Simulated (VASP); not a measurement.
# TaCuN2 (R-3m) in VASP: notebook

TaCuN2 is run at these levels: PBEsol; tasks: single point.

Program: VASP 6.6.1. These are calculated values, not measurements. Logs are shortened: lines on timing, memory, paths and dates and some standing lists are left out, and cuts for length are marked.

## 1. The cell of the first run

It takes space group R-3m (No. 166, trigonal). The conventional cell has a = 3.158 Å, b = 3.158 Å, c = 17.452 Å, α = 90.00°, β = 90.00°, γ = 120.00°. Ta (site symmetry -3m) has 6 N at 2.11 Å within 2.8 Å. Within 2.5 Å of Cu (site symmetry -3m) lie 2 N at 1.85 Å. Within 2.5 Å of N (site symmetry 3m) lie 1 Cu at 1.85 Å and 3 Ta at 2.11 Å.

## 2. Single point, PBEsol (12.56 Å³/atom)

Input file INCAR:

```
SYSTEM = TaCuN2
PREC = Accurate ; ENCUT = 520
EDIFF = 1E-6 ; ISMEAR = 0
SIGMA = 0.02 ; LREAL = .False.
LASPH = .True. ; NELM = 60
ALGO = Normal ; ISIF = 2
LWAVE = .False. ; LCHARG = .False.
GGA = PS ; NBANDS = 24
```

Input file KPOINTS:

```
regular mesh
0
Gamma
  12 12 12
  0 0 0
```

Input file POSCAR:

```
TaCuN2
1.0
    1.5790374418      0.9116576921      5.8173160941
   -1.5790374418      0.9116576921      5.8173160941
    0.0000000000     -1.8233153842      5.8173160941
Ta Cu N
1 1 2
Direct
    0.5000000000      0.5000000000      0.5000000000
    0.0000000000      0.0000000000      0.0000000000
    0.1060678154      0.1060678154      0.1060678154
    0.8939321846      0.8939321846      0.8939321846
```

Potentials or basis: VASP PAW PBE potentials, release 64 (Ta_pv, Cu, N).

Launch:

```console
> cat potpaw_PBE.64/Ta_pv/POTCAR potpaw_PBE.64/Cu/POTCAR potpaw_PBE.64/N/POTCAR > POTCAR
> mpirun -np 1 vasp_std > vasp.out
```

OUTCAR:

```text
SYSTEM = TaCuN2
   PREC = Accurate
   ENCUT = 520
   EDIFF = 1E-6
   ISMEAR = 0
   LREAL = .False.
   LASPH = .True.
   NELM = 60
   ISIF = 2
   GGA = PS

 ion  position               nearest neighbor table
   1  0.500  0.500  0.500-   3 2.11   3 2.11   4 2.11   4 2.11   3 2.11   4 2.11
   2  0.000  0.000  0.000-   3 1.85   4 1.85
   3  0.106  0.106  0.106-   2 1.85   1 2.11   1 2.11   1 2.11
   4  0.894  0.894  0.894-   2 1.85   1 2.11   1 2.11   1 2.11

  LATTYP: Found a trigonal (rhomboedric) cell.
 ALAT       =     6.0963633035
 COS(alpha) =     0.8658245158

  Lattice vectors:

 A1 = (   1.5790374418,   0.9116576921,   5.8173160941)
 A2 = (  -1.5790374418,   0.9116576921,   5.8173160941)
 A3 = (   0.0000000000,  -1.8233153842,   5.8173160941)

Analysis of symmetry for initial positions (statically):
=====================================================================
 Subroutine PRICEL returns:
 Original cell was already a primitive cell.

 Routine SETGRP: Setting up the symmetry group for a
 trigonal (rhombohedral) supercell.

 Subroutine GETGRP returns: Found 12 space group operations
 (whereof 12 operations were pure point group operations)
 out of a pool of 12 trial point group operations.

The static configuration has the point symmetry D_3d.

Analysis of symmetry for dynamics (positions and initial velocities):
=====================================================================
 Subroutine PRICEL returns:
 Original cell was already a primitive cell.

 Routine SETGRP: Setting up the symmetry group for a
 trigonal (rhombohedral) supercell.

 Subroutine GETGRP returns: Found 12 space group operations
 (whereof 12 operations were pure point group operations)
 out of a pool of 12 trial point group operations.

The dynamic configuration has the point symmetry D_3d.

 Subroutine INISYM returns: Found 12 space group operations
 (whereof 12 operations are pure point group operations),
 and found     1 'primitive' translations

----------------------------------------------------------------------------------------

                                     Primitive cell

  volume of cell :      50.2456

  direct lattice vectors                    reciprocal lattice vectors
     1.579037442  0.911657692  5.817316094     0.316648603  0.182817156  0.057300193
    -1.579037442  0.911657692  5.817316094    -0.316648603  0.182817156  0.057300193
     0.000000000 -1.823315384  5.817316094     0.000000000 -0.365634312  0.057300193

  length of vectors
     6.096363304  6.096363304  6.096363304     0.370096964  0.370096964  0.370096964

  position of ions in fractional coordinates (direct lattice)
     0.500000000  0.500000000  0.500000000
     0.000000000  0.000000000  0.000000000
     0.106067815  0.106067815  0.106067815
     0.893932185  0.893932185  0.893932185

  ion indices of the primitive-cell ions
   primitive index   ion index
                 1           1
                 2           2
                 3           3
                 4           4

----------------------------------------------------------------------------------------

 KPOINTS: regular mesh

Automatic generation of k-mesh.
 Grid dimensions read from file:
 generate k-points for:   12   12   12

 Generating k-lattice:

  Cartesian coordinates                     Fractional coordinates (reciprocal lattice)
     0.026387384  0.015234763  0.004775016     0.083333333  0.000000000  0.000000000
    -0.026387384  0.015234763  0.004775016     0.000000000  0.083333333  0.000000000
     0.000000000 -0.030469526  0.004775016     0.000000000  0.000000000  0.083333333

  Length of vectors
     0.030841414  0.030841414  0.030841414

  Shift w.r.t. Gamma in fractional coordinates (k-lattice)
     0.000000000  0.000000000  0.000000000

 Subroutine IBZKPT returns following result:
 ===========================================

 Found    189 irreducible k-points:

 Following reciprocal coordinates:
            Coordinates               Weight
  0.000000  0.000000  0.000000      1.000000
  0.083333  0.000000  0.000000      6.000000
  0.166667  0.000000 -0.000000      6.000000
  0.250000  0.000000 -0.000000      6.000000
  0.333333 -0.000000 -0.000000      6.000000
  0.416667 -0.000000 -0.000000      6.000000
[... 16 lines left out ...]
  0.500000  0.166667  0.000000     12.000000
 -0.416667  0.166667  0.000000     12.000000
 [... further k-points ...]
   k-points           NKPTS =    189   k-points in BZ     NKDIM =    189   number of bands    NBANDS=     24
   number of dos      NEDOS =    301   number of ions     NIONS =      4
   total plane-waves  NPLWV = 110592
   dimension x,y,z NGX =    48 NGY =   48 NGZ =   48
   dimension x,y,z NGXF=    96 NGYF=   96 NGZF=   96
   ions per type =               1   1   2
   NGX,Y,Z   is equivalent  to a cutoff of  13.09, 13.09, 13.09 a.u.
   NGXF,Y,Z  is equivalent  to a cutoff of  26.18, 26.18, 26.18 a.u.
 SYSTEM =  TaCuN2
   PREC   = accura    normal or accurate (medium, high low for compatibility)
   ISTART =      0    job   : 0-new  1-cont  2-samecut
   ICHARG =      2    charge: 1-file 2-atom 10-const
   ISPIN  =      1    spin polarized calculation?
   LNONCOLLINEAR =      F non collinear calculations
   LSORBIT =      F    spin-orbit coupling
   LASPH  =      T    aspherical Exc in radial PAW
   ENCUT  =  520.0 eV  38.22 Ry    6.18 a.u.  11.34 11.34 11.34*2*pi/ulx,y,z
   NELM   =     60;   NELMIN=  2; NELMDL= -5     # of ELM steps
   EDIFF  = 0.1E-05   stopping-criterion for ELM
   LREAL  =      F    real-space projection
   EDIFFG = 0.1E-04   stopping-criterion for IOM
   NSW    =      0    number of steps for IOM
   IBRION =     -1    ionic relax: 0-MD 1-quasi-New 2-CG
   NFREE  =      0    steps in history (QN), initial steepest desc. (CG)
   ISIF   =      2    stress and relaxation
   ISYM   =      2    0-nonsym 1-usesym 2-fastsym
   POTIM  = 0.5000    time-step for ionic-motion
   TEBEG  =    0.0;   TEEND  =   0.0 temperature during run
   PSTRESS=    0.0 pullay stress
   NELECT =      32.0000    total number of electrons
   NUPDOWN=      -1.0000    fix difference up-down
   EMIN   =  10.00;   EMAX   =-10.00  energy-range for DOS
   EFERMI =   0.00;   METHOD = LEGACY
   ISMEAR =     0;   SIGMA  =   0.02  broadening in eV -4-tet -1-fermi 0-gaus
   EFERMI_NEDOS =   21; number of points for ismear=-14 and -15
   IALGO  =     38    algorithm
   IMIX   =      4    mixing-type and parameters
     AMIX     =   0.40;   BMIX     =  1.00
     AMIX_MAG =   1.60;   BMIX_MAG =  1.00
  volume/ion in A,a.u.               =      12.56        84.77
  Fermi-wavevector in a.u.,A,eV,Ry     =   1.408506  2.661691 26.992460  1.983890
  Thomas-Fermi vector in A             =   2.530657
   LORBIT       =      0    0 simple, 1 ext, 2 COOP (PROOUT), +10 PAW based schemes
   GGA     = PS    functional components
   LHFCALC =     F    Hartree Fock is set to
   AEXX    =    0.0000 exact exchange contribution
   IVDW    =     0    specifies the selected vdW correction
   LEPSILON=     F    determine dielectric tensor
   LRPA    =     F    only Hartree local field effects (RPA)
 non-spin polarized calculation
 Gauss-broadening in eV      SIGMA  =   0.02
  energy-cutoff  :      520.00
  volume of cell :       50.25
 maximum number of plane-waves:      1372
 NGX is ok and might be reduce to    48
   NGX = 23   NGY = 23   NGZ = 23

 number of electron      32.0000001 magnetization

 Free energy of the ion-electron system (eV)
  ---------------------------------------------------
  ext. energy  EPLUGINS =         0.00000000
  ---------------------------------------------------
  free energy    TOTEN  =       -36.46375244 eV

  energy without entropy =      -36.46375244  energy(sigma->0) =      -36.46375244

 E-fermi :   5.1170     XC(G=0): -11.6775

 val. band max:        4.8963283497   @ k =   0.5000   0.5000   0.5000
 cond. band min:       5.3341030051   @ k =   0.5000   0.0000  -0.0000
 fundamental gap:      0.4377746554
 Fermi energy:         5.1170116099

 k-point     1 :       0.0000    0.0000    0.0000
  band No.  band energies     occupation
      1     -30.5698      2.00000
      2     -30.2639      2.00000
      3     -30.2639      2.00000
      4     -11.3049      2.00000
      5      -8.5633      2.00000
      6      -2.7305      2.00000
[... 16 lines left out ...]
     23      12.6849      0.00000
     24      14.3752      0.00000

 k-point     2 :       0.0833    0.0000    0.0000
  band No.  band energies     occupation
      1     -30.5627      2.00000
      2     -30.3048      2.00000
      3     -30.2726      2.00000
      4     -11.1732      2.00000
      5      -8.6354      2.00000
      6      -2.6034      2.00000
[... 16 lines left out ...]
     23      13.4082      0.00000
     24      14.3974      0.00000

 k-point     3 :       0.1667    0.0000   -0.0000
  band No.  band energies     occupation
      1     -30.5435      2.00000
      2     -30.4148      2.00000
      3     -30.2963      2.00000
      4     -10.8088      2.00000
      5      -8.8248      2.00000
      6      -2.2429      2.00000
[... 16 lines left out ...]
     23      14.2611      0.00000
     24      14.5485      0.00000
[... 514 lines left out ...]
 k-point    23 :       0.5000    0.1667    0.0000
  band No.  band energies     occupation
      1     -30.7699      2.00000
      2     -30.4743      2.00000
      3     -30.4595      2.00000
      4      -9.5395      2.00000
      5      -9.1046      2.00000
      6      -1.3462      2.00000
[... 16 lines left out ...]
     23      13.4798      0.00000
     24      14.3926      0.00000

 k-point    24 :      -0.4167    0.1667    0.0000
  band No.  band energies     occupation
      1     -30.7942      2.00000
      2     -30.4869      2.00000
      3     -30.4562      2.00000
      4      -9.5938      2.00000
      5      -8.9449      2.00000
      6      -1.5506      2.00000
[... 16 lines left out ...]
     23      13.2786      0.00000
     24      14.4303      0.00000

 [... further k-points ...]

------------------------ aborting loop because EDIFF is reached ----------------------------------------

  FORCE on cell =-STRESS in cart. coord.  units (eV):
  Direction    XX          YY          ZZ          XY          YZ          ZX
  --------------------------------------------------------------------------------------
  -------------------------------------------------------------------------------------
  Total       -1.7442255     -1.7442255     -1.5754186      0.0000000      0.0000000      0.0000000
  in kB      -55.6179615    -55.6179615    -50.2352330      0.0000000      0.0000000      0.0000000
  external PRESSURE =     -53.8237186 kB  Pullay stress =       0.0000000 kB

 VOLUME and BASIS-vectors are now :
 -----------------------------------------------------------------------------
  energy-cutoff  :      520.00
  volume of cell :       50.25
      direct lattice vectors                 reciprocal lattice vectors
     1.579037442  0.911657692  5.817316094     0.316648603  0.182817156  0.057300193
    -1.579037442  0.911657692  5.817316094    -0.316648603  0.182817156  0.057300193
     0.000000000 -1.823315384  5.817316094     0.000000000 -0.365634312  0.057300193

 POSITION                                       TOTAL-FORCE (eV/Angst)
 -----------------------------------------------------------------------------------
      0.00000      0.00000      8.72597        -0.000000      0.000000      0.000000
      0.00000      0.00000      0.00000         0.000000     -0.000000      0.000000
      0.00000      0.00000      1.85109        -0.000000      0.000000     -0.007071
      0.00000      0.00000     15.60086        -0.000000      0.000000      0.007071
 -----------------------------------------------------------------------------------
    total drift:                                0.000000     -0.000000      0.000000

  FREE ENERGIE OF THE ION-ELECTRON SYSTEM (eV)
  ---------------------------------------------------
  free  energy   TOTEN  =       -36.4637524412 eV

  energy  without entropy=      -36.4637524412  energy(sigma->0) =      -36.46375244
```

Wall time 4.3 min (1 thread of Intel Xeon 6975P-C (Granite Rapids), shared host); peak memory 0.49 GiB.

What came out:

```
Free energy            : -36.4638 eV
Pressure               : -5.4 GPa
Largest force          : 0.007 eV/Å
Band gap on the k mesh : 0.44 eV (least direct gap 0.82 eV)
```

Forces in eV/Å, atoms in the order of the input:
```
Ta   0.000  0.000  0.000
Cu   0.000  0.000  0.000
N    0.000  0.000 -0.007
N    0.000  0.000  0.007
```

Stress tensor (GPa, compression positive):
```
-5.56  0.00  0.00
 0.00 -5.56  0.00
 0.00  0.00 -5.02
```

Caveat: the cell stands under tension; the PAW data sets were made with another functional, which shifts forces and pressure a little; spin-orbit coupling is left out, which moves the levels of the heavy elements. A k mesh can miss the band edges.

## 3. Single point, PBEsol (12.93 Å³/atom)

This run uses another cell than the first one, of 12.93 Å³/atom.

Input file INCAR:

```
SYSTEM = TaCuN2
PREC = Accurate
ENCUT = 520
EDIFF = 1E-6
ISMEAR = 0
SIGMA = 0.02
LREAL = .FALSE.
LASPH = .TRUE.
NELM = 100
ALGO = Normal
ISIF = 2
LWAVE = .FALSE.
LCHARG = .TRUE.
GGA = PS
LELF = .TRUE.
LVHAR = .TRUE.
NBANDS = 24
```

Input file KPOINTS:

```
regular mesh
0
G
  12 12 12
  0 0 0
```

Input file POSCAR:

```
TaCuN2
1.0
    1.5966779759      0.9218424592      5.8551967032
   -1.5966779759      0.9218424592      5.8551967032
    0.0000000000     -1.8436849184      5.8551967032
Ta Cu N
1 1 2
Direct
    0.5000000000      0.5000000000      0.5000000000
    0.0000000000      0.0000000000      0.0000000000
    0.1065549172      0.1065549172      0.1065549172
    0.8934450828      0.8934450828      0.8934450828
```

Potentials or basis: VASP PAW PBE potentials, release 64 (Ta_pv, Cu, N).

Launch:

```console
> cat potpaw_PBE.64/Ta_pv/POTCAR potpaw_PBE.64/Cu/POTCAR potpaw_PBE.64/N/POTCAR > POTCAR
> mpirun -np 1 vasp_std > vasp.out
```

Wall time 4.3 min (1 thread of Intel Xeon 6975P-C (Granite Rapids), shared host); peak memory 0.49 GiB.

The run converged. Its results:

- Free energy: -36.3902 eV
- Pressure: -10.7 GPa
- Largest force: 0.005 eV/Å
- Band gap on the k mesh: 0.49 eV (least direct gap 0.87 eV)

Forces on the atoms (eV/Å):
```
Ta   0.000  0.000  0.000
Cu   0.000  0.000  0.000
N    0.000  0.000 -0.005
N    0.000  0.000  0.005
```

Stress tensor (GPa, compression positive):
```
-10.87   0.00   0.00
  0.00 -10.87   0.00
  0.00   0.00 -10.36
```

Levels at points of the mesh, in eV from the valence-band top:
| k point | band 13 | band 14 | band 15 | band 16 | band 17 | band 18 | band 19 | band 20 |
| --- | --- | --- | --- | --- | --- | --- | --- | --- |
| (0.00, 0.00, 0.00) | -1.72 | -1.72 | -0.98 | -0.98 | 1.14 | 1.14 | 1.52 | 3.93 |
| (0.50, 0.00, 0.00) | -1.43 | -1.00 | -0.65 | -0.37 | 0.49 | 2.88 | 3.12 | 3.75 |
| (0.50, 0.50, 0.00) | -1.91 | -1.53 | -1.43 | -0.88 | 1.18 | 2.97 | 3.13 | 3.28 |
| (0.50, 0.50, 0.50) | -1.87 | -1.87 | 0.00 | 0.00 | 1.08 | 1.08 | 2.71 | 4.47 |

Caveat: the cell stands under tension; the PAW data sets were made with another functional, which shifts forces and pressure a little; spin-orbit coupling is left out, which moves the levels of the heavy elements. A k mesh can miss the band edges.
